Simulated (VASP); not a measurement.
# The (0 0 1) face of TiMo: relaxation and electronic structure, part 2 of 3

How does the (0 0 1) face of TiMo behave as a surface? The start is a computed cell from the Materials Project.

VASP 6.6.1; PBEsol; plane waves and PAW (Mo, Ti).

So far. Step 2 (Surface relaxation): The run ended after 14 ionic steps, 0.085 eV below its first step, once the forces on the free atoms met EDIFFG = -0.03.

## Step 3: Vacuum level and density of states

A static run writes the electrostatic potential without exchange and correlation (LVHAR), which is flat in the vacuum and gives the level to count from. The dipole correction cancels the field that unlike faces would set up across the vacuum.

Input file INCAR:

```
SYSTEM = Ti2Mo3
PREC = Normal
ENCUT = 300
EDIFF = 1E-06
NELM = 120
ISMEAR = 1
SIGMA = 0.1
LREAL = .FALSE.
ALGO = Fast
GGA = PS
NBANDS = 28
LORBIT = 11
LWAVE = .TRUE.
LCHARG = .TRUE.
IDIPOL = 3
LDIPOL = .TRUE.
DIPOL = 0.5 0.5 0.496
LVHAR = .TRUE.
LVACPOTAV = .TRUE.
LELF = .TRUE.
NEDOS = 1500
```

Input file POSCAR:

```
Ti2Mo3
1.0
    2.8479936316      0.0000000000      0.0000000000
   -1.0646527624      2.6415113517      0.0000000000
    0.0000000000      0.0000000000     23.5014430068
Mo Ti
3 2
Direct
    0.0000000000      0.0000000000      0.3191293400
    0.0000000000      0.0000000000      0.4971421581
    0.0000000000      0.0000000000      0.6701070984
    0.5000000000      0.5000000000      0.4095646700
    0.5000000000      0.5000000000      0.5860307397
```

Input file KPOINTS:

```
Automatic mesh
0
Gamma
7 7 1
0 0 0
```

Input file KPOINTS_OPT:

```
Line mode
14
Line-mode
Reciprocal
  0.00000000   0.00000000   0.00000000 GAMMA
 -0.36394723  -0.36394723   0.00000000 X

 -0.36394723  -0.36394723   0.00000000 X
  0.36394723  -0.63605277   0.00000000 A1

  0.36394723  -0.63605277   0.00000000 A1
  0.50000000  -0.50000000   0.00000000 Y

  0.50000000  -0.50000000   0.00000000 Y
  0.00000000   0.00000000   0.00000000 GAMMA
```

The projector-augmented-wave data sets are Mo and Ti (PBE family, release 64).

On the command line:

```
$ mpirun -np 2 vasp_std
```

The log of the run:

```text
[banner, memory and clock lines left out]
running    2 mpi-ranks, on    1 nodes
 distrk:  each k-point on    2 cores,    1 groups
 distr:  one band on    1 cores,    2 groups

 POSCAR found type information on POSCAR MoTi
 POSCAR found :  2 types and       5 ions
 [... a notice as in an earlier step ...]

 LDA part: xc-table for (Slater+PW92), standard interpolation
 POSCAR, INCAR and KPOINTS ok, starting setup
 FFT: planning ... GRIDC
 FFT: planning ... GRID_SOFT
 FFT: planning ... GRID
 WAVECAR not read
 entering main loop
       N       E                     dE             d eps       ncg     rms          rms(c)
DAV:   1     0.897372466661E+02    0.89737E+02   -0.68760E+03   896   0.490E+02
DAV:   2    -0.411012071334E+02   -0.13084E+03   -0.11706E+03  1044   0.135E+02
DAV:   3    -0.548814938023E+02   -0.13780E+02   -0.12793E+02  1252   0.446E+01
DAV:   4    -0.554587722123E+02   -0.57728E+00   -0.56416E+00  1144   0.989E+00
DAV:   5    -0.554696412677E+02   -0.10869E-01   -0.10833E-01  1056   0.135E+00    0.300E+01
RMM:   6    -0.801184044757E+02   -0.24649E+02   -0.31283E+01  1173   0.204E+01    0.264E+01
RMM:   7    -0.127513270506E+03   -0.47395E+02   -0.12557E+01  1297   0.135E+01    0.353E+01
RMM:   8    -0.863970981291E+02    0.41116E+02   -0.19189E+01  1260   0.179E+01    0.301E+01
RMM:   9    -0.518146481426E+02    0.34582E+02   -0.63283E+00   950   0.110E+01    0.114E+01
RMM:  10    -0.501567468672E+02    0.16579E+01   -0.20382E+00   967   0.710E+00    0.658E+00
RMM:  11    -0.498006770625E+02    0.35607E+00   -0.65288E-01  1010   0.312E+00    0.547E+00
RMM:  12    -0.497125661973E+02    0.88111E-01   -0.10120E-01  1117   0.141E+00    0.495E+00
RMM:  13    -0.497153806431E+02   -0.28144E-02   -0.22502E-02  1184   0.554E-01    0.505E+00
RMM:  14    -0.496058786710E+02    0.10950E+00   -0.19842E-02  1027   0.688E-01    0.449E+00
RMM:  15    -0.494117584954E+02    0.19412E+00   -0.28350E-01  1495   0.240E+00    0.313E+00
RMM:  16    -0.493134435570E+02    0.98315E-01   -0.15382E-01  1433   0.180E+00    0.181E+00
RMM:  17    -0.493100800396E+02    0.33635E-02   -0.14463E-02  1101   0.586E-01    0.128E+00
RMM:  18    -0.492975702835E+02    0.12510E-01   -0.11202E-02  1082   0.366E-01    0.661E-01
RMM:  19    -0.492944543097E+02    0.31160E-02   -0.23961E-03  1120   0.163E-01    0.519E-01
RMM:  20    -0.492934103338E+02    0.10440E-02   -0.58503E-04  1086   0.102E-01    0.412E-01
RMM:  21    -0.492904913182E+02    0.29190E-02   -0.20414E-03  1161   0.168E-01    0.191E-01
RMM:  22    -0.492902701666E+02    0.22115E-03   -0.61364E-04  1017   0.133E-01    0.143E-01
RMM:  23    -0.492898400503E+02    0.43012E-03   -0.27278E-04  1077   0.545E-02    0.652E-02
RMM:  24    -0.492897630984E+02    0.76952E-04   -0.27440E-04  1036   0.764E-02    0.316E-02
RMM:  25    -0.492897741599E+02   -0.11061E-04   -0.67649E-05  1135   0.282E-02    0.167E-02
RMM:  26    -0.492897945267E+02   -0.20367E-04   -0.16468E-05  1071   0.148E-02    0.105E-02
RMM:  27    -0.492898155842E+02   -0.21058E-04   -0.12651E-05  1077   0.935E-03    0.113E-02
RMM:  28    -0.492898336349E+02   -0.18051E-04   -0.56957E-06  1041   0.108E-02    0.147E-02
RMM:  29    -0.492898447548E+02   -0.11120E-04   -0.24825E-06   907   0.809E-03    0.477E-03
RMM:  30    -0.492898617857E+02   -0.17031E-04   -0.16985E-06   819   0.478E-03    0.575E-03
RMM:  31    -0.492898721088E+02   -0.10323E-04   -0.64138E-07   708   0.295E-03    0.533E-03
RMM:  32    -0.492898735248E+02   -0.14160E-05   -0.19980E-07   597   0.237E-03    0.259E-03
RMM:  33    -0.492898740477E+02   -0.52288E-06   -0.65999E-08   501   0.112E-03
|                                                                             |
|           W    W    AA    RRRRR   N    N  II  N    N   GGGG   !!!           |
|           W    W   A  A   R    R  NN   N  II  NN   N  G    G  !!!           |
|           W    W  A    A  R    R  N N  N  II  N N  N  G       !!!           |
|           W WW W  AAAAAA  RRRRR   N  N N  II  N  N N  G  GGG   !            |
|           WW  WW  A    A  R   R   N   NN  II  N   NN  G    G                |
|           W    W  A    A  R    R  N    N  II  N    N   GGGG   !!!           |
|                                                                             |
|     Did not find any points to average over, which means that no vacuum     |
|     field-free region was found. Please increase the size of  your cell     |
|     in the dimension of the dipole correction to obtain accurate            |
|     workfunction values.                                                    |
|                                                                             |

   1 F= -.49289874E+02 E0= -.49292069E+02  d E =0.658614E-02
 Start KPOINTS_OPT (optional k-point list driver)
k-point batch [1-16\56]
       N       E                     dE             ncg
DAV:   1     0.105775345075E+04   -0.68040E+04      896
DAV:   2    -0.733393683236E+03   -0.17911E+04     1056
DAV:   3    -0.942383203362E+03   -0.20899E+03     1276
DAV:   4    -0.950657427731E+03   -0.82742E+01     1068
DAV:   5    -0.950876210713E+03   -0.21878E+00     1124
DAV:   6    -0.950880667648E+03   -0.44569E-02     1140
DAV:   7    -0.950880815542E+03   -0.14789E-03     1160
DAV:   8    -0.950880818536E+03   -0.29938E-05      988
DAV:   9    -0.950880818610E+03   -0.74432E-07      712
[...]
k-point batch [49-56\56]
       N       E                     dE             ncg
DAV:   1     0.675100749986E+04   -0.71925E+03      448
DAV:   2     0.592352176431E+04   -0.82749E+03      472
DAV:   3     0.581174234937E+04   -0.11178E+03      784
DAV:   4     0.580471827757E+04   -0.70241E+01      536
DAV:   5     0.580453683518E+04   -0.18144E+00      612
DAV:   6     0.580453222667E+04   -0.46085E-02      640
DAV:   7     0.580453216049E+04   -0.66183E-04      636
DAV:   8     0.580453215868E+04   -0.18109E-05      608
DAV:   9     0.580453215864E+04   -0.39399E-07      364
 writing wavefunctions
```

Run time: 31 s. Hardware: 2 MPI ranks of AMD EPYC 7R43, shared host; peak memory 0.24 GiB.

From OUTCAR (step 3):

```text
 Subroutine GETGRP returns: Found  4 space group operations
 (whereof  4 operations were pure point group operations)

The static configuration has the point symmetry C_2v.

 Found     16 irreducible k-points:

   k-points           NKPTS =     16   k-points in BZ     NKDIM =     16   number of bands    NBANDS=     28

   NELECT =      26.0000    total number of electrons

 dipolmoment           0.000000      0.000000     -0.001546 electrons x Angstroem

 E-fermi :  -0.4900

 k-point     1 :       0.0000    0.0000    0.0000
  band No.  band energies     occupation
    ...
      7      -1.9219      2.00000
      8      -1.7328      2.00000
      9      -1.0365      2.00000
     10      -0.8384      2.00001
     11      -0.7896      2.00019
     12      -0.4196      0.07729
     13       0.0669     -0.00000
     14       0.1260     -0.00000
     15       0.2526     -0.00000
     16       0.6779     -0.00000
    ...

 k-point     2 :       0.1429    0.0000    0.0000
  band No.  band energies     occupation
    ...
      8      -1.7418      2.00000
      9      -1.3151      2.00000
     10      -1.1947      2.00000
     11      -0.9341      2.00000
     12      -0.4885      0.97386
     13      -0.3715     -0.07042
     14      -0.1675     -0.00005
     15       0.1644     -0.00000
     16       0.5624     -0.00000
     17       0.6525     -0.00000
    ...

  Total       -8.7644922     -8.6780423     -1.6989690      0.1072454      0.0000000      0.0000000
  in kB      -79.4239195    -78.6405101    -15.3960749      0.9718590      0.0000000      0.0000000
  external PRESSURE =     -57.8201682 kB  Pullay stress =       0.0000000 kB

 POSITION                                       TOTAL-FORCE (eV/Angst)
 -----------------------------------------------------------------------------------
      0.00000      0.00000      7.50000         0.000000      0.000000      0.711101
      0.00000      0.00000     11.68356         0.000000      0.000000      0.009558
      0.00000      0.00000     15.74848         0.000000      0.000000     -0.006243
      0.89167      1.32076      9.62536        -0.000000      0.000000     -0.711652
      0.89167      1.32076     13.77257        -0.000000      0.000000     -0.002764
 -----------------------------------------------------------------------------------
    total drift:                                0.000000      0.000000      0.000643

  FREE ENERGIE OF THE ION-ELECTRON SYSTEM (eV)
  ---------------------------------------------------
  free  energy   TOTEN  =       -49.2898740477 eV

  energy  without entropy=      -49.2964601920  energy(sigma->0) =      -49.29206943

 vacuum level on the upper side and lower side of the slab         4.431         4.469

 total charge
# of ion       s       p       d       tot
------------------------------------------
    1        0.486   0.321   4.219   5.027
    2        0.516   0.436   4.435   5.387
    3        0.502   0.331   4.303   5.137
    4        0.561   0.698   2.579   3.838
    5        0.580   0.726   2.655   3.960
--------------------------------------------------
tot          2.645   2.512  18.192  23.350

[... 5 parts as in an earlier step ...]

[... 6 further parts left out ...]
```

This step gave:

```yaml
electronic_cycles: 33
fermi_energy: -0.49 eV
dos_at_the_fermi_level: 4.097 states/eV/cell
dipole_moment: 0, 0, -0.001546 e·Å
vacuum_levels: 4.431, 4.469 eV
work_functions_of_the_upper_and_lower_face: 4.921, 4.959 eV
```

Electronic bands along the path, in eV, zero at the Fermi level; # counts the bands kept:

```tsv
point	#9	#10	#11	#12	#13	#14	#15	#16
Γ	-0.55	-0.35	-0.30	0.07	0.56	0.62	0.74	1.17
0.46 of the way	-1.28	-1.17	-0.77	-0.70	-0.57	0.12	0.13	0.87
X	-1.27	-1.13	-1.04	-0.98	0.08	0.24	0.30	1.61
0.54 of the way	-0.97	-0.86	-0.79	0.27	0.59	1.43	1.69	1.98
A1	-1.27	-1.13	-1.04	-0.98	0.08	0.24	0.30	1.61
0.46 of the way	-1.58	-1.00	-0.53	-0.36	0.88	1.09	1.29	2.02
Y	-1.69	-0.73	-0.28	0.25	1.22	1.64	2.03	2.12
0.54 of the way	-1.01	-0.88	-0.34	-0.28	-0.20	0.10	0.18	0.26
Γ	-0.55	-0.35	-0.30	0.07	0.56	0.62	0.74	1.17
```

Of the projections kept (Mo, Ti), the largest for each band there; the rest of the weight can lie on other orbitals:

```tsv
point	#9	#10	#11	#12	#13	#14	#15	#16
Γ	Mo 0.91	Mo 0.56	Mo 0.81	Mo 0.60	Mo 0.60	Mo 0.61	Ti 0.90	Ti 0.81
X	Mo 0.61	Ti 0.54	Mo 0.55	Mo 0.79	Mo 0.75	Mo 0.93	Mo 0.93	Mo 0.58
A1	Mo 0.61	Ti 0.54	Mo 0.55	Mo 0.79	Mo 0.75	Mo 0.93	Mo 0.93	Mo 0.58
Y	Mo 0.57	Mo 0.62	Ti 0.63	Mo 0.90	Mo 0.94	Mo 0.55	Mo 0.67	Mo 0.56
Γ	Mo 0.91	Mo 0.56	Mo 0.81	Mo 0.60	Mo 0.60	Mo 0.61	Ti 0.90	Ti 0.81
```

The density of states has structure finer than the step of the table below, so its rows give means over 1 eV, whole bins alone (the curve runs from -6.92 to 8.00 eV). Peaks (eV: height): total -1.7: 12.4, -1.0: 13.9, -0.5: 12.4, 3.0: 15.4; Mo s -3.8: 0.845, -3.6: 0.804, -3.1: 0.947, -2.8: 0.821; Mo p -0.5: 1.02, 0.6: 0.668, 1.1: 0.656, 1.6: 0.702; Mo d -1.7: 7.70, -1.3: 5.61, -1.0: 7.14, -0.5: 6.05; Ti s -4.5: 0.655, -3.5: 0.877, -3.3: 0.966, -3.0: 0.870.

Density of states against energy, zero at the Fermi level; means over each step; values in states/eV/cell:

```tsv
energy (eV)	total	Mo s	Mo p	Mo d	Ti s	Ti p	Ti d
-6	0.0355	0.0144	2.4e-4	1.4e-4	0.0142	1.5e-4	0
-5	0.426	0.152	0.0171	0.00860	0.153	0.0155	0.00222
-4	1.71	0.412	0.0792	0.403	0.337	0.100	0.113
-3	5.71	0.468	0.211	2.71	0.464	0.269	0.941
-2	6.13	0.169	0.198	3.45	0.106	0.377	1.31
-1	8.41	0.205	0.329	4.59	0.0415	0.504	2.03
0	5.95	0.123	0.390	2.98	0.0510	0.294	1.51
1	4.52	0.0498	0.284	2.39	0.0266	0.232	1.01
2	6.19	0.0377	0.225	3.09	0.0378	0.167	2.05
3	9.58	0.0501	0.180	3.49	0.0450	0.152	5.16
4	4.80	0.0481	0.137	1.70	0.0388	0.131	2.49
5	1.56	0.0608	0.124	0.545	0.0408	0.121	0.540
6	0.453	0.0135	0.0625	0.129	0.00331	0.0649	0.117
7	0.466	0.0204	0.0481	0.104	0.0145	0.154	0.123
```

The planar average of the electrostatic potential oscillates, so the rows of the table below give means over windows of 1.88 Å about each position, cut where the curve ends. Its maxima inside the range that stand out by 2 % of the span (Å: eV): 8.7: -1.33, 10.6: -2.09, 12.8: -1.87, 14.6: -2.38. Its minima: 7.5: -9.28, 9.6: -4.86, 11.6: -9.25, 13.7: -4.76, 15.7: -9.32.

Zero at the Fermi level. Table of planar average of the electrostatic potential by height; means over each step:

```tsv
height (Å)	planar average of the electrostatic potential (eV)
0.94	4.96
2.82	4.96
4.70	4.81
6.58	-1.96
8.46	-4.22
10.34	-3.85
12.22	-5.59
14.10	-3.61
15.98	-5.82
17.86	4.14
19.74	4.92
21.62	4.92
```

Density of states in the PAW spheres, an atom over height of the layer and energy from the Fermi level.

Ten even steps from '_' (0.00 states/eV) to '@' (2.14 states/eV), each cell a mean:
```
----::--==
##==--==**
%%++##++##
##++**++%%
@@####**%%
++++@@++**
----==----
##--==--**
++==**==**
==--##====
..::==::::
____..____
____..____
__________
__________
__________
__________
__________
__________
__________
__________
__________
```
Columns: height of the layer (Å) from 7.5 to 15.7; rows upwards: energy from the Fermi level (eV) from -7.9 to 0.5.

Force by atom:

```tsv
atom	x (eV/Å)	y (eV/Å)	z (eV/Å)	size
Mo1	0.000	0.000	0.711	0.711
Mo2	0.000	0.000	0.010	0.010
Mo3	0.000	0.000	-0.006	0.006
Ti4	0.000	0.000	-0.712	0.712
Ti5	0.000	0.000	-0.003	0.003
```

ELF in the ca plane at fractional y = 0.000, with atoms of Mo within 0.2 Å of it. It is the smooth field of the valence electrons, not physical close to the nuclei.

Values, 5 rows by 16 columns, each cell a mean:
```
0.00 0.00 0.00 0.00 0.03 0.10 0.08 0.07 0.47 0.43 0.20 0.03 0.30 0.48 0.29 0.03
0.00 0.00 0.00 0.02 0.06 0.19 0.24 0.27 0.45 0.37 0.36 0.23 0.40 0.37 0.40 0.24
0.00 0.00 0.00 0.10 0.06 0.26 0.36 0.38 0.45 0.34 0.46 0.34 0.47 0.33 0.47 0.34
0.00 0.00 0.00 0.15 0.04 0.13 0.16 0.17 0.45 0.40 0.27 0.13 0.34 0.42 0.34 0.14
0.00 0.00 0.00 0.07 0.09 0.09 0.07 0.04 0.48 0.45 0.17 0.01 0.28 0.51 0.28 0.01
```
Columns run along c (16.0 Å, from fractional 0.02 to 0.70 of the cell), rows up along a (2.8 Å). Atoms in or near the plane, at fractional coordinates: Mo at (0.32, 0.00), Mo at (0.50, 0.00), Mo at (0.67, 0.00).

Valence density in the ca plane at fractional y = 0.000, with atoms of Mo within 0.2 Å of it. It is the smooth field of the valence electrons, not physical close to the nuclei.

Ten even steps from '0' (0.0 e/Å³) to '9' (1.2 e/Å³), each cell a mean:
```
00000000000000001478653211123688632111235787
00000000000000001246532111112455421111224564
00000000000000000123321111112233221111122332
00000000000000000122221111111222211111112221
00000000000000000122221111111222211111122222
00000000000000000235432111112344321111223443
00000000000000001367642211123567532111234675
00000000000000001489753211124699642111245898
```
Columns run along c (16.0 Å, from fractional 0.02 to 0.70 of the cell), rows up along a (2.8 Å). Atoms in or near the plane, at fractional coordinates: Mo at (0.32, 0.00), Mo at (0.50, 0.00), Mo at (0.67, 0.00).

Electrostatic potential energy in the ca plane at fractional y = 0.000, with atoms of Mo within 0.2 Å of it. With pseudopotentials it is smooth inside the atoms' cores, unlike the true potential.

Ten even steps from '0' (-27 eV) to '9' (4 eV), each cell a mean:
```
99999999999999986300026888875200147888852001
99999999999999997532247888886422368888864223
99999999999999998765578888888655688888886556
99999999999999999877789888888877888888888778
99999999999999999876788888888766788888887667
99999999999999998643457888887533578888875334
99999999999999987410136888875200257888863002
99999999999999986300026888874100147888851001
```
Columns run along c (16.0 Å, from fractional 0.02 to 0.70 of the cell; values clipped at the 3rd and 97th percentile), rows up along a (2.8 Å). Atoms in or near the plane, at fractional coordinates: Mo at (0.32, 0.00), Mo at (0.50, 0.00), Mo at (0.67, 0.00).

The density of states holds every band computed, so its fall toward the upper end of the range is no gap.

The map of layer states is cut here 0.5 eV above the Fermi level, so it leaves out the states above that.

The vacuum level lies 4.92 eV above the Fermi level at the upper face; the two faces differ by 0.04 eV, the step that the slab's dipole of -0.002 e·Å makes.

The program found no field-free point at its default tolerance, but its printed level agrees with the flat part of the planar average.

On this mesh the fine structure of the density of states is sampling noise, and high empty states may be cut by the number of bands.

(Part 2 of 3 ends here.)

[Lines on the potential files, build, host, timing and source positions are cut from VASP's logs without a mark.]

[Logs are printed without paths, hosts, clocks, repeated set-up lines and the standing remarks that a program may print on its own settings, such as how far it seeks lower states.]

[Hosts, paths, dates, database ids (printed as entryN), source tags and the programs' standing remarks are cut or masked in the printed files.]

[In band tables of VASP the shares of atoms and orbitals are scaled to a sum of 1 inside the atoms' spheres.]

[Runs that stopped without an error message from VASP are left out.]
